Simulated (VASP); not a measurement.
**CaTe (rock salt): computed properties**

Method: PBEsol GGA, VASP's PBE PAW potentials (set 64) (plane waves; VASP).

space group: Fm-3m (225)
cell: a = b = c = 6.300 Å, α = β = γ = 90.00°
volume per atom: 31.25 Å³/atom
band gap (over mesh and band path): 1.35 eV
smallest direct gap (over mesh and band path): 2.49 eV
band-edge character without spin-orbit coupling: indirect, Γ to X
band gap with spin-orbit coupling: 1.06 eV
density: 4.45 g/cm³
optical Γ-point spectrum: 163 (×3) cm⁻¹

```cif
data_CaTe
_chemical_formula_sum 'Ca1 Te1'
_space_group_name_H-M_alt 'P 1'
_space_group_IT_number 1
_cell_length_a 4.45471
_cell_length_b 4.45471
_cell_length_c 4.45471
_cell_angle_alpha 60.000
_cell_angle_beta 60.000
_cell_angle_gamma 60.000
loop_
_space_group_symop_operation_xyz
  'x, y, z'
loop_
_atom_site_label
_atom_site_type_symbol
_atom_site_fract_x
_atom_site_fract_y
_atom_site_fract_z
_atom_site_occupancy
Ca1 Ca 0.00000 0.00000 0.00000 1
Te1 Te 0.50000 0.50000 0.50000 1
```

Measured: a 6.348 Å (computed value off by -0.8 %), as given by M J Lucero et al., Journal of Physics Condensed Matter (2012), arXiv:1111.4515. The calculation is for a static lattice, while the measured a holds thermal and zero-point effects, which are part of the difference.  Unless said otherwise, spin-orbit coupling is left out, though it shifts the bands of the heavy elements here.

The compound is CaTe in the rock salt structure. It was relaxed first. Symmetry was kept, so distortions that lower it aren't found.
